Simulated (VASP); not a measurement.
# CaF2 (Fluorite): F into a neighbouring F vacancy, part 2 of 6

Aim: the barrier for one hop in CaF2 (Fluorite): F into a neighbouring F vacancy. The start is a cell from a database of measured crystal structures.

VASP 6.6.1; PBEsol; plane waves and PAW (Ca_pv, F).

So far. Step 2 (Relax the host): The run ended after 3 ionic steps, 0.007 eV below its first step, once forces and stress met EDIFFG = -0.02.

### 3. Relax the start

System of this step: Ca12F23 (Fluorite). The cell holds 35 atoms: 12 Ca and 23 F. Cell: a = 7.656 Å, b = 7.656 Å, c = 11.484 Å, α = 60.0°, β = 60.0°, γ = 60.0°. It derives from CaF2 (Fluorite). Nearest the centre at fractional (0.250, 0.250, 0.333): F25 at 1.35 Å, Ca5 at 1.91 Å, Ca8 at 1.94 Å, F18 at 3.02 Å, F28 at 3.02 Å, F15 at 3.03 Å, F31 at 3.03 Å, F30 at 3.03 Å. The cell carries charge +1.

A path needs two true minima; the start is relaxed with symmetry off.

This cell carries charge +1, set by NELECT and balanced by a uniform background.

Contents of INCAR:

```
SYSTEM = Ca12F23
PREC = Normal
ENCUT = 400
EDIFF = 1E-05
NELM = 120
ISMEAR = 0
SIGMA = 0.05
LREAL = Auto
ALGO = Fast
GGA = PS
NELECT = 256
LORBIT = 11
LWAVE = .FALSE.
LCHARG = .FALSE.
NCORE = 6
IBRION = 2
NSW = 60
ISIF = 2
EDIFFG = -0.05
POTIM = 0.4
MAXMIX = 40
ISYM = 0
```

Contents of POSCAR:

```
Ca12F23
1.0
    0.0000000000      5.4137210120      5.4137210120
    5.4137210120      0.0000000000      5.4137210120
    8.1205815180      8.1205815180      0.0000000000
Ca F
12 23
Direct
    0.0014896797     -0.0002689405      0.0010304253
    0.0049039979     -0.0032549489      0.3322937822
    0.0027386778     -0.0013918319      0.6662721044
    0.0005190565      0.5015006744     -0.0002760372
    0.0001688761      0.4980500224      0.3328195219
   -0.0015730047      0.5004925768      0.6678131672
    0.5009842738     -0.0009541941     -0.0012896156
    0.5047590022     -0.0010398438      0.3333477862
    0.5011958081     -0.0018414716      0.6612170525
    0.5015759130      0.4992269430     -0.0005244321
    0.4933364418      0.5052685658      0.3350369342
    0.4986460232      0.5038035428      0.6691620683
    0.3732145292      0.3774041386      0.5804646394
    0.3712694923      0.3762064520      0.9161308537
    0.3732064500      0.8764305096      0.2488688922
    0.3739541603      0.8741754380      0.5841182043
    0.3761420374      0.8750432779      0.9181001437
    0.8769366393      0.3712108825      0.2505108773
    0.8730854558      0.3802928757      0.5819700147
    0.8721506014      0.3766897545      0.9154907498
    0.8735896963      0.8727817897      0.2516120542
    0.8765519972      0.8717236819      0.5827902208
    0.8729223653      0.8709864920      0.9199223603
    0.1262426425      0.1226581991      0.0855210608
    0.1283553723      0.1225809394      0.4162824365
    0.1199703410      0.1245553530      0.7525028819
    0.1258118380      0.6270524538      0.0816940877
    0.1194222372      0.6261624519      0.4163685928
    0.1234405044      0.6241942338      0.7527138419
    0.6266901992      0.1250402348      0.0833039271
    0.6236800485      0.1259696256      0.4181783271
    0.6232705732      0.1184140582      0.7537531167
    0.6226842295      0.6220500800      0.0849584555
    0.6247752935      0.6284108507      0.4152124455
    0.6287194176      0.6257833767      0.7491684309
```

Contents of KPOINTS:

```
Automatic mesh
0
Gamma
2 2 1
0 0 0
```

The projector-augmented-wave data sets are Ca_pv and F (PBE family, release 64).

Command:

```sh
$ mpirun -np 6 vasp_std
```

What it wrote:

```text
[banner, memory and clock lines left out]
running    6 mpi-ranks, on    1 nodes
 distrk:  each k-point on    6 cores,    1 groups
 distr:  one band on    6 cores,    1 groups

 POSCAR found type information on POSCAR CaF
 POSCAR found :  2 types and      35 ions
 [... a notice as in an earlier step ...]

 [... a notice as in an earlier step ...]

 LDA part: xc-table for (Slater+PW92), standard interpolation
|                                                                             |
|           W    W    AA    RRRRR   N    N  II  N    N   GGGG   !!!           |
|           W    W   A  A   R    R  NN   N  II  NN   N  G    G  !!!           |
|           W    W  A    A  R    R  N N  N  II  N N  N  G       !!!           |
|           W WW W  AAAAAA  RRRRR   N  N N  II  N  N N  G  GGG   !            |
|           WW  WW  A    A  R   R   N   NN  II  N   NN  G    G                |
|           W    W  A    A  R    R  N    N  II  N    N   GGGG   !!!           |
|                                                                             |
|     Your reciprocal lattice and k-lattice belong to different lattice       |
|     classes:                                                                |
|                                                                             |
|        The reciprocal lattice is body-centered orthorhombic,                |
|        whereas your k-lattice is base-centered monoclinic.                  |
|                                                                             |
|     Results are often still useful ...                                      |
|                                                                             |

 POSCAR, INCAR and KPOINTS ok, starting setup
 FFT: planning ... GRIDC
 FFT: planning ... GRID_SOFT
 FFT: planning ... GRID
 WAVECAR not read
 entering main loop
       N       E                     dE             d eps       ncg     rms          rms(c)
DAV:   1     0.534468048031E+04    0.53447E+04   -0.63768E+04  1280   0.232E+03
DAV:   2     0.208347550768E+04   -0.32612E+04   -0.31161E+04  1232   0.733E+02
DAV:   3     0.376756330595E+03   -0.17067E+04   -0.16600E+04  1648   0.363E+02
DAV:   4    -0.184011470144E+03   -0.56077E+03   -0.54553E+03  1889   0.203E+02
DAV:   5    -0.222394078205E+03   -0.38383E+02   -0.38247E+02  1864   0.613E+01BRMIX: very serious problems
 the old and the new charge density differ
 old charge density:   257.00000 new  256.00003
    0.197E+01
RMM:   6    -0.211176098894E+03    0.11218E+02   -0.46472E+01  1868   0.192E+01    0.780E+00
RMM:   7    -0.211100105248E+03    0.75994E-01   -0.59006E+00  1899   0.637E+00    0.545E+00
RMM:   8    -0.211153664593E+03   -0.53559E-01   -0.16041E+00  1960   0.463E+00    0.159E+00
RMM:   9    -0.211123683621E+03    0.29981E-01   -0.34519E-01  1980   0.160E+00    0.713E-01
RMM:  10    -0.211177399337E+03   -0.53716E-01   -0.47863E-01  1924   0.175E+00    0.106E+00
RMM:  11    -0.211154810661E+03    0.22589E-01   -0.64139E-02  1899   0.839E-01    0.510E-01
RMM:  12    -0.211153252701E+03    0.15580E-02   -0.53504E-02  1954   0.565E-01    0.843E-02
RMM:  13    -0.211154076121E+03   -0.82342E-03   -0.75688E-03  1997   0.194E-01    0.750E-02
RMM:  14    -0.211154404039E+03   -0.32792E-03   -0.34107E-03  1903   0.116E-01    0.205E-02
RMM:  15    -0.211154564491E+03   -0.16045E-03   -0.16719E-03  1721   0.709E-02    0.866E-03
WARNING in EDDRMM: call to ZHEGV failed, returncode =   8  4     86
RMM:  16    -0.211154638231E+03   -0.73741E-04   -0.77390E-04  1501   0.490E-02    0.981E-03
RMM:  17    -0.211154675081E+03   -0.36850E-04   -0.39588E-04  1480   0.366E-02    0.732E-03
RMM:  18    -0.211154692133E+03   -0.17052E-04   -0.20413E-04  1428   0.273E-02    0.517E-03
RMM:  19    -0.211154700506E+03   -0.83730E-05   -0.10468E-04  1385   0.212E-02    0.479E-03
RMM:  20    -0.211154704202E+03   -0.36960E-05   -0.50297E-05  1221   0.152E-02
   1 F= -.21115470E+03 E0= -.21115470E+03  d E =-.211155E+03
 curvature:   0.00 expect dE= 0.000E+00 dE for cont linesearch  0.000E+00
 trial: gam= 0.00000 g(F)=  0.880E+00 g(S)=  0.000E+00 ort = 0.000E+00 (trialstep = 0.100E+01)
 search vector abs. value=  0.880E+00
 bond charge predicted
       N       E                     dE             d eps       ncg     rms          rms(c)
DAV:   1    -0.211127604455E+03    0.27096E-01   -0.11510E+02  1784   0.422E+01    0.208E+00
RMM:   2    -0.211902264999E+03   -0.77466E+00   -0.76322E+00  1860   0.106E+01    0.364E+00
RMM:   3    -0.211920575128E+03   -0.18310E-01   -0.12367E+00  1753   0.362E+00    0.296E+00
RMM:   4    -0.211844784122E+03    0.75791E-01   -0.51477E-01  1998   0.219E+00    0.210E+00
RMM:   5    -0.211851362589E+03   -0.65785E-02   -0.57672E-02  2001   0.708E-01    0.141E+00
RMM:   6    -0.211824489856E+03    0.26873E-01   -0.34512E-01  1891   0.156E+00    0.142E+00
RMM:   7    -0.211822915644E+03    0.15742E-02   -0.17884E-02  1742   0.554E-01    0.372E-01
RMM:   8    -0.211822992889E+03   -0.77245E-04   -0.97572E-03  2003   0.282E-01    0.144E-01
WARNING in EDDRMM: call to ZHEGV failed, returncode =   8  4    114
RMM:   9    -0.211823311499E+03   -0.31861E-03   -0.60245E-03  1950   0.218E-01    0.211E-01
RMM:  10    -0.211823063855E+03    0.24764E-03   -0.70084E-04  1880   0.869E-02    0.804E-02
RMM:  11    -0.211823029171E+03    0.34684E-04   -0.10632E-03  1830   0.927E-02    0.484E-02
RMM:  12    -0.211823032744E+03   -0.35729E-05   -0.11833E-04  1518   0.402E-02    0.990E-03
RMM:  13    -0.211823035198E+03   -0.24534E-05   -0.50462E-05  1348   0.229E-02
   2 F= -.21182304E+03 E0= -.21182304E+03  d E =-.668331E+00
[...]
WARNING in EDDRMM: call to ZHEGV failed, returncode =   6  3    105
[...]
WARNING in EDDRMM: call to ZHEGV failed, returncode =   6  3    126
[... from here on, the cycles between the ionic steps are left out ...]
   3 F= -.21205221E+03 E0= -.21205221E+03  d E =-.897504E+00
   4 F= -.21218313E+03 E0= -.21218313E+03  d E =-.130920E+00
   5 F= -.21229695E+03 E0= -.21229695E+03  d E =-.244742E+00
   6 F= -.21235358E+03 E0= -.21235358E+03  d E =-.566254E-01
[...]
WARNING in EDDRMM: call to ZHEGV failed, returncode =   6  3     96
   7 F= -.21236153E+03 E0= -.21236153E+03  d E =-.645847E-01
[...]
WARNING in EDDRMM: call to ZHEGV failed, returncode =   8  4     67
[...]
WARNING in EDDRMM: call to ZHEGV failed, returncode =   6  3     90
WARNING in EDDRMM: call to ZHEGV failed, returncode =   8  4    105
   8 F= -.21238438E+03 E0= -.21238438E+03  d E =-.228461E-01
[...]
WARNING in EDDRMM: call to ZHEGV failed, returncode =   8  4     71
   9 F= -.21239208E+03 E0= -.21239208E+03  d E =-.305450E-01
[...]
WARNING in EDDRMM: call to ZHEGV failed, returncode =   6  3     88
  10 F= -.21239838E+03 E0= -.21239838E+03  d E =-.629781E-02
  11 F= -.21239939E+03 E0= -.21239939E+03  d E =-.731033E-02
 curvature:  -2.36 expect dE=-0.423E-02 dE for cont linesearch -0.470E-05
 trial: gam= 0.46446 g(F)=  0.179E-02 g(S)=  0.000E+00 ort = 0.104E-03 (trialstep = 0.249E+01)
 search vector abs. value=  0.306E-02
 bond charge predicted
       N       E                     dE             d eps       ncg     rms          rms(c)
DAV:   1    -0.212384928772E+03    0.14458E-01   -0.46021E+00  1592   0.718E+00    0.330E-01
RMM:   2    -0.212400141929E+03   -0.15213E-01   -0.15643E-01  1817   0.162E+00    0.165E-01
RMM:   3    -0.212402126990E+03   -0.19851E-02   -0.22810E-02  1842   0.559E-01    0.162E-01
RMM:   4    -0.212402405924E+03   -0.27893E-03   -0.46216E-03  1999   0.223E-01    0.108E-01
WARNING in EDDRMM: call to ZHEGV failed, returncode =   6  3     62
RMM:   5    -0.212402353311E+03    0.52613E-04   -0.57036E-04  1906   0.700E-02    0.738E-02
RMM:   6    -0.212402296954E+03    0.56356E-04   -0.37193E-04  1837   0.576E-02    0.321E-02
RMM:   7    -0.212402296213E+03    0.74182E-06   -0.11787E-04  1577   0.327E-02    0.400E-02
RMM:   8    -0.212402294240E+03    0.19724E-05   -0.71577E-05  1532   0.290E-02
  12 F= -.21240229E+03 E0= -.21240229E+03  d E =-.290417E-02
 trial-energy change:   -0.002904  1 .order   -0.002798   -0.004587   -0.001009
 step:   3.0692(harm=  3.1958)  dis= 0.01278  next Energy=  -212.402412 (dE=-0.302E-02)
 reached required accuracy - stopping structural energy minimisation
```

Elapsed: 5.3 min, on 6 MPI ranks of AMD EPYC 9R14 (Zen 4), shared host; peak memory 0.85 GiB; 32 min of CPU time.

Parts of OUTCAR (step 3):

```text
NELECT = 256

 ion  position               nearest neighbor table
   1  0.001  1.000  0.001-  27 2.33  26 2.33  24 2.34  17 2.34  30 2.34  21 2.35  20 2.36  23 2.37
                             2 3.81   7 3.81   8 3.81   4 3.83   5 3.83  10 3.83   6 3.83  10 3.83
   2  0.005  0.997  0.332-  15 2.30  24 2.31  28 2.32  18 2.34  25 2.35  22 2.35  21 2.35  31 2.38
                            11 3.75   1 3.81   7 3.81   8 3.81   9 3.82   5 3.82   6 3.83   5 3.83
   3  0.003  0.999  0.666-  16 2.32  26 2.33  29 2.34  25 2.34  22 2.36  32 2.37  23 2.38  19 2.39
                             9 3.79  12 3.79   4 3.82   6 3.82   5 3.83   7 3.83   8 3.83   2 3.83
   4  0.001  0.502  1.000-  23 2.31  29 2.32  14 2.32  27 2.34  18 2.35  33 2.36  24 2.37  20 2.37
                            12 3.81   5 3.81   7 3.82   3 3.82   6 3.82   1 3.83  10 3.83  10 3.83
   5  0.000  0.498  0.333-  28 2.33  18 2.34  19 2.34  21 2.34  34 2.35  25 2.35  27 2.35   4 3.81
                             8 3.81  11 3.82   2 3.82   1 3.83   3 3.83   2 3.83  10 3.83  11 3.84
   6  0.998  0.500  0.668-  35 2.31  22 2.32  20 2.32  19 2.34  13 2.34  26 2.35  29 2.35  28 2.36
                            11 3.81  12 3.81  10 3.81   9 3.81   3 3.82   4 3.82   2 3.83   1 3.83
   7  0.501  0.999  0.999-  32 2.30  17 2.31  23 2.33  24 2.34  15 2.35  33 2.36  14 2.36  30 2.37
                             1 3.81   2 3.81   4 3.82  10 3.82  11 3.82  12 3.83   3 3.83  10 3.84
   8  0.505  0.999  0.333-  21 2.31  34 2.32  31 2.33  30 2.34  16 2.35  25 2.35  15 2.38   9 3.75
                             1 3.81   5 3.81  11 3.81   2 3.81  12 3.82  10 3.83   3 3.83   2 3.84
   9  0.501  0.998  0.661-  31 2.28  16 2.29  35 2.33  22 2.35  13 2.37  32 2.38  26 2.38  17 2.41
                             8 3.75  12 3.75   3 3.79   6 3.81  11 3.82   2 3.82   6 3.85  10 3.85
  10  0.502  0.499  0.999-  20 2.32  33 2.33  30 2.34  35 2.35  27 2.35  17 2.35  14 2.37  12 3.79
                             6 3.81   7 3.82   1 3.83   4 3.83   4 3.83   1 3.83   8 3.83   5 3.83
  11  0.493  0.505  0.335-  13 2.30  15 2.32  28 2.34  34 2.34  33 2.35  31 2.37  18 2.40   2 3.75
                             6 3.81   8 3.81   9 3.82   5 3.82   7 3.82   5 3.84   8 3.84  10 3.85
  12  0.499  0.504  0.669-  16 2.32  14 2.32  35 2.33  19 2.34  29 2.35  34 2.38  13 2.41  32 2.41
                             9 3.75  10 3.79   3 3.79   4 3.81   6 3.81   8 3.82   7 3.83   6 3.85
  13  0.373  0.377  0.580-  11 2.30   6 2.34   9 2.37  12 2.41
  14  0.371  0.376  0.916-  12 2.32   4 2.32   7 2.36  10 2.37
  15  0.373  0.876  0.249-   2 2.30  11 2.32   7 2.35   8 2.38
  16  0.374  0.874  0.584-   9 2.29  12 2.32   3 2.32   8 2.35
  17  0.376  0.875  0.918-   7 2.31   1 2.34  10 2.35   9 2.41
  18  0.877  0.371  0.251-   5 2.34   2 2.34   4 2.35  11 2.40
  19  0.873  0.380  0.582-   5 2.34   6 2.34  12 2.34   3 2.39
  20  0.872  0.377  0.915-  10 2.32   6 2.32   1 2.36   4 2.37
  21  0.874  0.873  0.252-   8 2.31   5 2.34   1 2.35   2 2.35
  22  0.877  0.872  0.583-   6 2.32   9 2.35   2 2.35   3 2.36
  23  0.873  0.871  0.920-   4 2.31   7 2.33   1 2.37   3 2.38
  24  0.126  0.123  0.086-   2 2.31   1 2.34   7 2.34   4 2.37
  25  0.128  0.123  0.416-   3 2.34   2 2.35   5 2.35   8 2.35
  26  0.120  0.125  0.753-   3 2.33   1 2.33   6 2.35   9 2.38
  27  0.126  0.627  0.082-   1 2.33   4 2.34  10 2.35   5 2.35
[...]
34  0.625  0.628  0.415-   8 2.32  11 2.34   5 2.35  12 2.38
  35  0.629  0.626  0.749-   6 2.31  12 2.33   9 2.33  10 2.35

 Found      4 irreducible k-points:

   k-points           NKPTS =      4   k-points in BZ     NKDIM =      4   number of bands    NBANDS=    153

   dimension x,y,z NGX =    40 NGY =   40 NGZ =   56
   dimension x,y,z NGXF=    80 NGYF=   80 NGZF=  112

   ENCUT  =  400.0 eV  29.40 Ry    5.42 a.u.  12.49 12.49 18.73*2*pi/ulx,y,z

 E-fermi :  -0.6041

 k-point     1 :       0.0000    0.0000    0.0000
  band No.  band energies     occupation
    ...
    124      -1.0743      2.00000
    125      -1.0733      2.00000
    126      -1.0327      2.00000
    127      -1.0063      2.00000
    128      -0.8690      2.00000
    129       5.9172      0.00000
    130       7.3167      0.00000
    131       7.3516      0.00000
    132       7.4399      0.00000
    133       7.5165      0.00000
    ...

 k-point     2 :       0.5000    0.0000    0.0000
  band No.  band energies     occupation
    ...
    124      -1.0760      2.00000
    125      -1.0560      2.00000
    126      -1.0118      2.00000
    127      -0.9920      2.00000
    128      -0.9648      2.00000
    129       6.5622      0.00000
    130       7.4819      0.00000
    131       7.5707      0.00000
    132       7.6072      0.00000
    133       7.6239      0.00000
    ...

  Total      -31.9013589    -31.8978132    -31.7140529      0.2419001     -0.0345470     -0.0591340
  in kB     -107.3769087   -107.3649743   -106.7464546      0.8142125     -0.1162819     -0.1990395
  external PRESSURE =    -107.1627792 kB  Pullay stress =       0.0000000 kB

  energy-cutoff  :      400.00
  volume of cell :      476.00
      direct lattice vectors                 reciprocal lattice vectors
     0.000000000  5.413721012  5.413721012    -0.092357918  0.092357918  0.092357918
     5.413721012  0.000000000  5.413721012     0.092357918 -0.092357918  0.092357918
     8.120581518  8.120581518  0.000000000     0.061571945  0.061571945 -0.061571945

 POSITION                                       TOTAL-FORCE (eV/Angst)
 -----------------------------------------------------------------------------------
      0.01543      0.01511      0.00518         0.004744      0.001024     -0.007852
      2.67573      2.67636      0.03245        -0.005498     -0.008909      0.002006
      5.41757      5.41692      0.00755        -0.008543     -0.007776      0.008518
      2.70430      5.42495      8.09691        -0.005075     -0.011226     -0.005953
      5.48800      8.06463      8.04346         0.005759      0.000468     -0.008971
      8.08715      5.41072      2.72072         0.003742      0.001692     -0.004068
      5.42328      2.70372      8.09575        -0.004467     -0.001827      0.000098
      8.06653      5.48693      8.04394        -0.013646      0.017562     -0.011608
      5.41054      8.08645      2.72088         0.006233      0.004494     -0.002962
     10.72656     10.72596      5.51893         0.003390      0.012718      0.002187
      5.48568      5.48544      5.47325         0.005649      0.008244     -0.001132
      8.14241      8.14151      5.37008        -0.009271     -0.008649      0.012463
      6.78597      6.78476      4.06121         0.015206      0.017308     -0.002845
      9.45945      9.45948      4.05060        -0.007694      0.000190      0.006689
      6.76944      4.07925      6.76076         0.002205     -0.006373      0.005981
      9.47221      6.77490      6.74401        -0.022500      0.007991      0.006424
     12.17706      9.44478      6.78427        -0.011710      0.002494      0.005377
      4.07938      6.76949      6.76123        -0.007986      0.000569     -0.001130
      6.77601      9.47056      6.74486         0.007127     -0.013489      0.000259
      9.44420     12.17610      6.78521         0.005742     -0.009029      0.004528
      6.77204      6.77285      9.45146         0.006567      0.001748      0.012513
      9.39339      9.39462      9.56092         0.011505      0.009798     -0.016534
     12.27470     12.27466      9.38253         0.016360      0.013139     -0.021936
      1.35513      1.35513      1.34764         0.000163      0.000305      0.012523
      4.06251      4.06261      1.57993         0.000531     -0.004539     -0.005823
      6.76171      6.76184      1.32466        -0.012778     -0.014207      0.001754
      4.05441      1.59070      4.06365        -0.005099      0.010223      0.000009
      6.53673      4.06408      4.05786         0.008586      0.017495     -0.000786
      9.51578      6.74009      4.04724         0.014212     -0.017396     -0.004701
      1.59090      4.05789      4.06594         0.011187     -0.017301     -0.004968
      4.06494      6.53876      4.05827         0.013569      0.005940     -0.004456
      6.73907      9.51433      4.04665        -0.013514      0.017150     -0.003464
      4.05450      4.05440      6.52964        -0.007091     -0.006977      0.000933
      6.79560      6.79637      6.73379        -0.001887     -0.017583      0.006484
      9.44571      9.44455      6.82780        -0.005716     -0.005269      0.020445
 -----------------------------------------------------------------------------------
    total drift:                                0.002420      0.003478      0.001343

  FREE ENERGIE OF THE ION-ELECTRON SYSTEM (eV)
  ---------------------------------------------------
  free  energy   TOTEN  =      -212.4022942403 eV

  energy  without entropy=     -212.4022942403  energy(sigma->0) =     -212.40229424

 total charge
# of ion       s       p       d       tot
------------------------------------------
    1        0.175   6.192   0.538   6.904
    2        0.176   6.194   0.544   6.915
    3        0.175   6.193   0.539   6.907
    4        0.174   6.191   0.535   6.899
    5        0.204   6.235   0.652   7.090
    6        0.177   6.195   0.545   6.918
    7        0.174   6.191   0.534   6.899
    8        0.203   6.234   0.650   7.088
    9        0.177   6.195   0.545   6.917
   10        0.199   6.227   0.635   7.061
   11        0.204   6.235   0.654   7.094
   12        0.186   6.210   0.582   6.978
   13        1.767   4.400   0.000   6.167
   14        1.767   4.399   0.000   6.166
   15        1.767   4.400   0.000   6.167
   16        1.767   4.398   0.000   6.164
   17        1.766   4.396   0.000   6.163
   18        1.767   4.400   0.000   6.167
   19        1.767   4.398   0.000   6.164
   20        1.766   4.396   0.000   6.163
   21        1.767   4.399   0.000   6.166
   22        1.766   4.389   0.000   6.155
   23        1.766   4.390   0.000   6.156
   24        1.767   4.402   0.000   6.169
   25        1.766   4.389   0.000   6.155
   26        1.766   4.395   0.000   6.161
   27        1.766   4.385   0.000   6.151
   28        1.766   4.390   0.000   6.156
   29        1.766   4.394   0.000   6.160
   30        1.766   4.385   0.000   6.151
   31        1.766   4.390   0.000   6.156
   32        1.766   4.394   0.000   6.160
   33        1.766   4.387   0.000   6.153
   34        1.768   4.412   0.000   6.181
   35        1.767   4.402   0.000   6.169
--------------------------------------------------
tot         42.850 175.585   6.953 225.389

[... 1 part as in an earlier step ...]

[... 4 further parts left out ...]
```

(Continued in part 3 of 6.)

[Lines on the potential files, build, host, timing and source positions are cut from VASP's logs without a mark.]

[Logs are printed without paths, hosts, clocks, repeated set-up lines and the standing remarks that a program may print on its own settings, such as how far it seeks lower states.]

[Hosts, paths, dates, database ids (printed as entryN), source tags and the programs' standing remarks are cut or masked in the printed files.]

[Runs that stopped without an error message from VASP are left out.]
